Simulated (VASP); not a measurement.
# BrCl (Cmc2_1) in VASP: further runs

Runs on BrCl. Level: PBEsol. Tasks: single point.

Program: VASP 6.6.1. These are calculated values, not measurements. Logs are shortened: lines on timing, memory, paths and dates and some standing lists are left out, and cuts for length are marked.

### Step 1. The structure

Symmetry: Cmc2_1, No. 36, orthorhombic system. The conventional cell has a = 8.161 Å, b = 5.099 Å, c = 7.611 Å, α = 90.00°, β = 90.00°, γ = 90.00°. Around Br (site symmetry m) lie 2 Cl at 2.35 to 2.42 Å. Around Cl (site symmetry m) lie 2 Br at 2.35 to 2.42 Å.

The cell comes from a database or a generator and needn't be the stable form of this composition.

### Step 2. Single point, PBEsol

The input, INCAR:

```
SYSTEM = BrCl
PREC = Accurate
ENCUT = 520
EDIFF = 1E-6
ISMEAR = 0
SIGMA = 0.05
LREAL = .False.
LASPH = .True.
NELM = 100
ALGO = Fast
ISIF = 2
LWAVE = .False.
LCHARG = .False.
GGA = PS
NBANDS = 22
```

The input, KPOINTS:

```
Automatic mesh
0
Gamma
  8 8 4
  0 0 0
```

The input, POSCAR:

```
BrCl
1.0
    4.0806871821     -2.5495262818      0.0000000000
    4.0806871821      2.5495262818      0.0000000000
    0.0000000000      0.0000000000      7.6111439869
Br Cl
2 2
Direct
    0.9938570000      0.0061430000      0.3734760000
    0.0061430000      0.9938570000      0.8734760000
    0.2825060000      0.7174940000      0.6265240000
    0.7174940000      0.2825060000      0.1265240000
```

Potentials or basis: VASP PAW PBE potentials, release 64 (Br, Cl).

The run is started by

```console
$ cat potpaw_PBE.64/Br/POTCAR potpaw_PBE.64/Cl/POTCAR > POTCAR
$ mpirun -np 1 vasp_std > vasp.out
```

OUTCAR:

```text
SYSTEM = BrCl
   PREC = Accurate
   ENCUT = 520
   EDIFF = 1E-6
   ISMEAR = 0
   LREAL = .False.
   LASPH = .True.
   NELM = 100
   ISIF = 2
   GGA = PS

 ion  position               nearest neighbor table
   1  0.994  0.006  0.373-   4 2.35   3 2.42
   2  0.006  0.994  0.873-   3 2.35   4 2.42
   3  0.283  0.717  0.627-   2 2.35   1 2.42
   4  0.717  0.283  0.127-   1 2.35   2 2.42

  LATTYP: Found a base centered orthorhombic cell.
 ALAT       =     5.0990525636
 B/A-ratio  =     1.6005668234
 C/A-ratio  =     1.4926584678

  Lattice vectors:

 A1 = (  -4.0806871821,  -2.5495262818,   0.0000000000)
 A2 = (   4.0806871821,  -2.5495262818,   0.0000000000)
 A3 = (   0.0000000000,   0.0000000000,   7.6111439869)

Analysis of symmetry for initial positions (statically):
=====================================================================
 Subroutine PRICEL returns:
 Original cell was already a primitive cell.

 Routine SETGRP: Setting up the symmetry group for a
 base centered orthorhombic supercell.

 Subroutine GETGRP returns: Found  4 space group operations
 (whereof  2 operations were pure point group operations)
 out of a pool of  8 trial point group operations.

The static configuration has the point symmetry C_1h.
 The point group associated with its full space group is C_2v.

Analysis of symmetry for dynamics (positions and initial velocities):
=====================================================================
 Subroutine PRICEL returns:
 Original cell was already a primitive cell.

 Routine SETGRP: Setting up the symmetry group for a
 base centered orthorhombic supercell.

 Subroutine GETGRP returns: Found  4 space group operations
 (whereof  2 operations were pure point group operations)
 out of a pool of  8 trial point group operations.

The dynamic configuration has the point symmetry C_1h.
 The point group associated with its full space group is C_2v.

 Subroutine INISYM returns: Found  4 space group operations
 (whereof  2 operations are pure point group operations),
 and found     1 'primitive' translations

----------------------------------------------------------------------------------------

                                     Primitive cell

  volume of cell :     158.3699

  direct lattice vectors                    reciprocal lattice vectors
     4.080687182 -2.549526282  0.000000000     0.122528383 -0.196114864  0.000000000
     4.080687182  2.549526282  0.000000000     0.122528383  0.196114864  0.000000000
     0.000000000  0.000000000  7.611143987     0.000000000  0.000000000  0.131386294

  length of vectors
     4.811662097  4.811662097  7.611143987     0.231244988  0.231244988  0.131386294

  position of ions in fractional coordinates (direct lattice)
     0.993857000  0.006143000  0.373476000
     0.006143000  0.993857000  0.873476000
     0.282506000  0.717494000  0.626524000
     0.717494000  0.282506000  0.126524000

  ion indices of the primitive-cell ions
   primitive index   ion index
                 1           1
                 2           2
                 3           3
                 4           4

----------------------------------------------------------------------------------------

 KPOINTS: Automatic mesh

Automatic generation of k-mesh.
 Grid dimensions read from file:
 generate k-points for:    8    8    4

 Generating k-lattice:

  Cartesian coordinates                     Fractional coordinates (reciprocal lattice)
     0.015316048 -0.024514358  0.000000000     0.125000000  0.000000000  0.000000000
     0.015316048  0.024514358  0.000000000     0.000000000  0.125000000  0.000000000
     0.000000000  0.000000000  0.032846573     0.000000000  0.000000000  0.250000000

  Length of vectors
     0.028905623  0.028905623  0.032846573

  Shift w.r.t. Gamma in fractional coordinates (k-lattice)
     0.000000000  0.000000000  0.000000000

 Subroutine IBZKPT returns following result:
 ===========================================

 Found     63 irreducible k-points:

 Following reciprocal coordinates:
            Coordinates               Weight
  0.000000  0.000000  0.000000      1.000000
  0.125000 -0.000000  0.000000      4.000000
  0.250000 -0.000000  0.000000      4.000000
  0.375000 -0.000000  0.000000      4.000000
  0.500000 -0.000000  0.000000      2.000000
  0.125000  0.125000  0.000000      2.000000
[... 16 lines left out ...]
  0.125000 -0.000000  0.250000      8.000000
  0.250000 -0.000000  0.250000      8.000000
 [... further k-points ...]
   k-points           NKPTS =     63   k-points in BZ     NKDIM =     63   number of bands    NBANDS=     22
   number of dos      NEDOS =    301   number of ions     NIONS =      4
   total plane-waves  NPLWV =  77760
   dimension x,y,z NGX =    36 NGY =   36 NGZ =   60
   dimension x,y,z NGXF=    72 NGYF=   72 NGZF=  120
   ions per type =               2   2
   NGX,Y,Z   is equivalent  to a cutoff of  12.44, 12.44, 13.11 a.u.
   NGXF,Y,Z  is equivalent  to a cutoff of  24.88, 24.88, 26.21 a.u.
 SYSTEM =  BrCl
   PREC   = accura    normal or accurate (medium, high low for compatibility)
   ISTART =      0    job   : 0-new  1-cont  2-samecut
   ICHARG =      2    charge: 1-file 2-atom 10-const
   ISPIN  =      1    spin polarized calculation?
   LNONCOLLINEAR =      F non collinear calculations
   LSORBIT =      F    spin-orbit coupling
   LASPH  =      T    aspherical Exc in radial PAW
   ENCUT  =  520.0 eV  38.22 Ry    6.18 a.u.   8.95  8.95 14.15*2*pi/ulx,y,z
   NELM   =    100;   NELMIN=  2; NELMDL= -5     # of ELM steps
   EDIFF  = 0.1E-05   stopping-criterion for ELM
   LREAL  =      F    real-space projection
   EDIFFG = 0.1E-04   stopping-criterion for IOM
   NSW    =      0    number of steps for IOM
   IBRION =     -1    ionic relax: 0-MD 1-quasi-New 2-CG
   NFREE  =      0    steps in history (QN), initial steepest desc. (CG)
   ISIF   =      2    stress and relaxation
   ISYM   =      2    0-nonsym 1-usesym 2-fastsym
   POTIM  = 0.5000    time-step for ionic-motion
   TEBEG  =    0.0;   TEEND  =   0.0 temperature during run
   PSTRESS=    0.0 pullay stress
   NELECT =      28.0000    total number of electrons
   NUPDOWN=      -1.0000    fix difference up-down
   EMIN   =  10.00;   EMAX   =-10.00  energy-range for DOS
   EFERMI =   0.00;   METHOD = LEGACY
   ISMEAR =     0;   SIGMA  =   0.05  broadening in eV -4-tet -1-fermi 0-gaus
   EFERMI_NEDOS =   21; number of points for ismear=-14 and -15
   IALGO  =     68    algorithm
   IMIX   =      4    mixing-type and parameters
     AMIX     =   0.40;   BMIX     =  1.00
     AMIX_MAG =   1.60;   BMIX_MAG =  1.00
  volume/ion in A,a.u.               =      39.59       267.18
  Fermi-wavevector in a.u.,A,eV,Ry     =   0.918833  1.736343 11.486775  0.844254
  Thomas-Fermi vector in A             =   2.043959
   LORBIT       =      0    0 simple, 1 ext, 2 COOP (PROOUT), +10 PAW based schemes
   GGA     = PS    functional components
   LHFCALC =     F    Hartree Fock is set to
   AEXX    =    0.0000 exact exchange contribution
   IVDW    =     0    specifies the selected vdW correction
   LEPSILON=     F    determine dielectric tensor
   LRPA    =     F    only Hartree local field effects (RPA)
 non-spin polarized calculation
 RMM-DIIS sequential band-by-band and
 Gauss-broadening in eV      SIGMA  =   0.05
  energy-cutoff  :      520.00
  volume of cell :      158.37
 maximum number of plane-waves:      4308
   NGX = 17   NGY = 17   NGZ = 29

 number of electron      27.9999999 magnetization

 Free energy of the ion-electron system (eV)
  ---------------------------------------------------
  ext. energy  EPLUGINS =         0.00000000
  ---------------------------------------------------
  free energy    TOTEN  =        -7.90387885 eV

  energy without entropy =       -7.90387885  energy(sigma->0) =       -7.90387885

 E-fermi :  -1.4092     XC(G=0):  -6.7596

 val. band max:       -1.6601646150   @ k =   0.5000   0.5000   0.0000
 cond. band min:       0.2948952893   @ k =   0.0000   0.0000   0.2500
 fundamental gap:      1.9550599044
 Fermi energy:        -1.4092249359

 k-point     1 :       0.0000    0.0000    0.0000
  band No.  band energies     occupation
      1     -17.7996      2.00000
      2     -16.6015      2.00000
      3     -15.8759      2.00000
      4     -13.9115      2.00000
      5      -7.4973      2.00000
      6      -6.1360      2.00000
[... 14 lines left out ...]
     21       7.5879      0.00000
     22       7.7229      0.00000

 k-point     2 :       0.1250   -0.0000    0.0000
  band No.  band energies     occupation
      1     -17.7902      2.00000
      2     -16.6029      2.00000
      3     -15.8719      2.00000
      4     -13.9224      2.00000
      5      -7.5177      2.00000
      6      -6.1742      2.00000
[... 14 lines left out ...]
     21       7.4126      0.00000
     22       7.4723      0.00000

 k-point     3 :       0.2500   -0.0000    0.0000
  band No.  band energies     occupation
      1     -17.7672      2.00000
      2     -16.6065      2.00000
      3     -15.8622      2.00000
      4     -13.9487      2.00000
      5      -7.5672      2.00000
      6      -6.2692      2.00000
[... 14 lines left out ...]
     21       7.2007      0.00000
     22       7.6308      0.00000

 k-point     4 :       0.3750   -0.0000    0.0000
  band No.  band energies     occupation
      1     -17.7434      2.00000
      2     -16.6108      2.00000
      3     -15.8525      2.00000
      4     -13.9748      2.00000
      5      -7.6166      2.00000
      6      -6.3661      2.00000
[... 14 lines left out ...]
     21       7.5251      0.00000
     22       7.7021      0.00000

 k-point     5 :       0.5000   -0.0000    0.0000
  band No.  band energies     occupation
      1     -17.7334      2.00000
      2     -16.6128      2.00000
      3     -15.8484      2.00000
      4     -13.9856      2.00000
      5      -7.6370      2.00000
      6      -6.4062      2.00000
[... 14 lines left out ...]
     21       7.6002      0.00000
     22       8.2736      0.00000

 k-point     6 :       0.1250    0.1250    0.0000
  band No.  band energies     occupation
      1     -17.7942      2.00000
      2     -16.5991      2.00000
      3     -15.8719      2.00000
      4     -13.9139      2.00000
      5      -7.4984      2.00000
      6      -6.1447      2.00000
[... 14 lines left out ...]
     21       7.4953      0.00000
     22       7.7453      0.00000

 k-point     7 :       0.2500    0.1250    0.0000
  band No.  band energies     occupation
      1     -17.7809      2.00000
      2     -16.5988      2.00000
      3     -15.8650      2.00000
      4     -13.9265      2.00000
      5      -7.5200      2.00000
      6      -6.1894      2.00000
[... 324 lines left out ...]
      6      -6.3008      2.00000
[... 14 lines left out ...]
     21       7.3069      0.00000
     22       7.7924      0.00000

 k-point    21 :       0.5000    0.5000    0.0000
  band No.  band energies     occupation
      1     -17.7624      2.00000
      2     -16.5851      2.00000
      3     -15.8481      2.00000
      4     -13.9275      2.00000
      5      -7.5056      2.00000
      6      -6.1943      2.00000
[... 14 lines left out ...]
     21       7.1853      0.00000
     22       8.2763      0.00000

 k-point    22 :       0.0000    0.0000    0.2500
  band No.  band energies     occupation
      1     -17.7002      2.00000
      2     -16.9654      2.00000
      3     -15.4152      2.00000
      4     -14.1422      2.00000
      5      -7.2850      2.00000
      6      -6.3176      2.00000
[... 14 lines left out ...]
     21       7.4783      0.00000
     22       7.6854      0.00000

 k-point    23 :       0.1250   -0.0000    0.2500
  band No.  band energies     occupation
      1     -17.6915      2.00000
      2     -16.9620      2.00000
      3     -15.4167      2.00000
      4     -14.1521      2.00000
      5      -7.2987      2.00000
      6      -6.3318      2.00000
[... 14 lines left out ...]
     21       7.3232      0.00000
     22       7.7490      0.00000

 k-point    24 :       0.2500   -0.0000    0.2500
  band No.  band energies     occupation
      1     -17.6699      2.00000
      2     -16.9539      2.00000
      3     -15.4205      2.00000
      4     -14.1760      2.00000
      5      -7.3303      2.00000
      6      -6.3707      2.00000
[... 14 lines left out ...]
     21       7.3607      0.00000
     22       7.7502      0.00000

 [... further k-points ...]

------------------------ aborting loop because EDIFF is reached ----------------------------------------

  FORCE on cell =-STRESS in cart. coord.  units (eV):
  Direction    XX          YY          ZZ          XY          YZ          ZX
  --------------------------------------------------------------------------------------
  -------------------------------------------------------------------------------------
  Total       -0.1834101     -0.2362042     -0.1081106      0.0000000      0.0000000      0.0000000
  in kB       -1.8555003     -2.3896010     -1.0937198      0.0000000      0.0000000      0.0000000
  external PRESSURE =      -1.7796070 kB  Pullay stress =       0.0000000 kB

 VOLUME and BASIS-vectors are now :
 -----------------------------------------------------------------------------
  energy-cutoff  :      520.00
  volume of cell :      158.37
      direct lattice vectors                 reciprocal lattice vectors
     4.080687182 -2.549526282  0.000000000     0.122528383 -0.196114864  0.000000000
     4.080687182  2.549526282  0.000000000     0.122528383  0.196114864  0.000000000
     0.000000000  0.000000000  7.611143987     0.000000000  0.000000000  0.131386294

 POSITION                                       TOTAL-FORCE (eV/Angst)
 -----------------------------------------------------------------------------------
      4.08069     -2.51820      2.84258         0.000000     -0.054941      0.047888
      4.08069      2.51820      6.64815         0.000000      0.054941      0.047888
      4.08069      1.10901      4.76856         0.000000      0.023503     -0.047888
      4.08069     -1.10901      0.96299         0.000000     -0.023503     -0.047888
 -----------------------------------------------------------------------------------
    total drift:                               -0.000000     -0.000000      0.000072

  FREE ENERGIE OF THE ION-ELECTRON SYSTEM (eV)
  ---------------------------------------------------
  free  energy   TOTEN  =        -7.9038788460 eV

  energy  without entropy=       -7.9038788460  energy(sigma->0) =       -7.90387885
```

Wall time 100 s (1 thread of Intel Xeon Platinum 8488C (Sapphire Rapids), shared host); peak memory 0.37 GiB.

Results:

```yaml
Free_energy: -7.9039 eV
Pressure: -0.2 GPa
Largest_force: 0.073 eV/Å
Band_gap_on_the_k_mesh: 1.96 eV, indirect (least direct gap 2.08 eV)
```

Forces in eV/Å, atoms in the order of the input:
```
Br   0.000 -0.055  0.048
Br   0.000  0.055  0.048
Cl   0.000  0.024 -0.048
Cl   0.000 -0.024 -0.048
```

Caveat: the PAW data sets were made with another functional, which shifts forces and pressure a little.

### Step 3. Single point, PBEsol

The input, INCAR:

```
SYSTEM = BrCl
  PREC = Accurate
  ENCUT = 520
  EDIFF = 1E-6
  ISMEAR = 0
  SIGMA = 0.05
  LREAL = .FALSE.
  LASPH = .TRUE.
  NELM = 100
  ALGO = Fast
  ISIF = 2
  LWAVE = .FALSE.
  LCHARG = .FALSE.
  GGA = PS
  NBANDS = 22
```

The input, KPOINTS:

```
regular mesh
0
G
  8 8 4
  0 0 0
```

The input, POSCAR:

```
BrCl
1.0
    3.8996546962     -2.4364210473      0.0000000000
    3.8996546962      2.4364210473      0.0000000000
    0.0000000000      0.0000000000      8.3342061628
Br Cl
2 2
Direct
    0.9938570000      0.0061430000      0.3734760000
    0.0061430000      0.9938570000      0.8734760000
    0.2825060000      0.7174940000      0.6265240000
    0.7174940000      0.2825060000      0.1265240000
```

Potentials or basis: VASP PAW PBE potentials, release 64 (Br, Cl).

The run is started by

```console
$ cat potpaw_PBE.64/Br/POTCAR potpaw_PBE.64/Cl/POTCAR > POTCAR
$ mpirun -np 1 vasp_std > vasp.out
```

It took 1.8 min on 1 thread of Intel Xeon Platinum 8488C (Sapphire Rapids), shared host; peak memory 0.37 GiB.

Results (log left out):

```
Free energy            : -7.6999 eV
Pressure               : -2.9 GPa
Largest force          : 0.800 eV/Å
Band gap on the k mesh : 1.30 eV, indirect (least direct gap 1.33 eV)
```

Forces in eV/Å, atoms in the order of the input:
```
Br   0.000  0.035 -0.067
Br   0.000 -0.035 -0.067
Cl   0.000  0.797  0.067
Cl   0.000 -0.797  0.067
```

Stress tensor (GPa, compression positive):
```
-0.21  0.00  0.00
 0.00 -2.49  0.00
 0.00  0.00 -6.06
```

Levels at points of the mesh, in eV from the valence-band top:
| k point | band 12 | band 13 | band 14 | band 15 | band 16 | band 17 |
| --- | --- | --- | --- | --- | --- | --- |
| (0.00, 0.00, 0.00) | -0.82 | -0.75 | -0.02 | 1.30 | 2.54 | 5.67 |
| (0.50, 0.00, 0.00) | -1.21 | -0.87 | -0.13 | 1.59 | 2.66 | 7.20 |
| (0.50, 0.50, 0.00) | -1.30 | -0.89 | 0.00 | 1.36 | 2.49 | 7.60 |
| (0.00, 0.00, 0.50) | -0.79 | -0.32 | -0.32 | 1.74 | 1.74 | 6.39 |
| (0.50, 0.00, 0.50) | -0.51 | -0.34 | -0.34 | 1.90 | 1.90 | 7.70 |
| (0.50, 0.50, 0.50) | -0.81 | -0.52 | -0.52 | 1.73 | 1.73 | 8.55 |

Caveat: the PAW data sets were made with another functional, which shifts forces and pressure a little. A k mesh can miss the band edges.
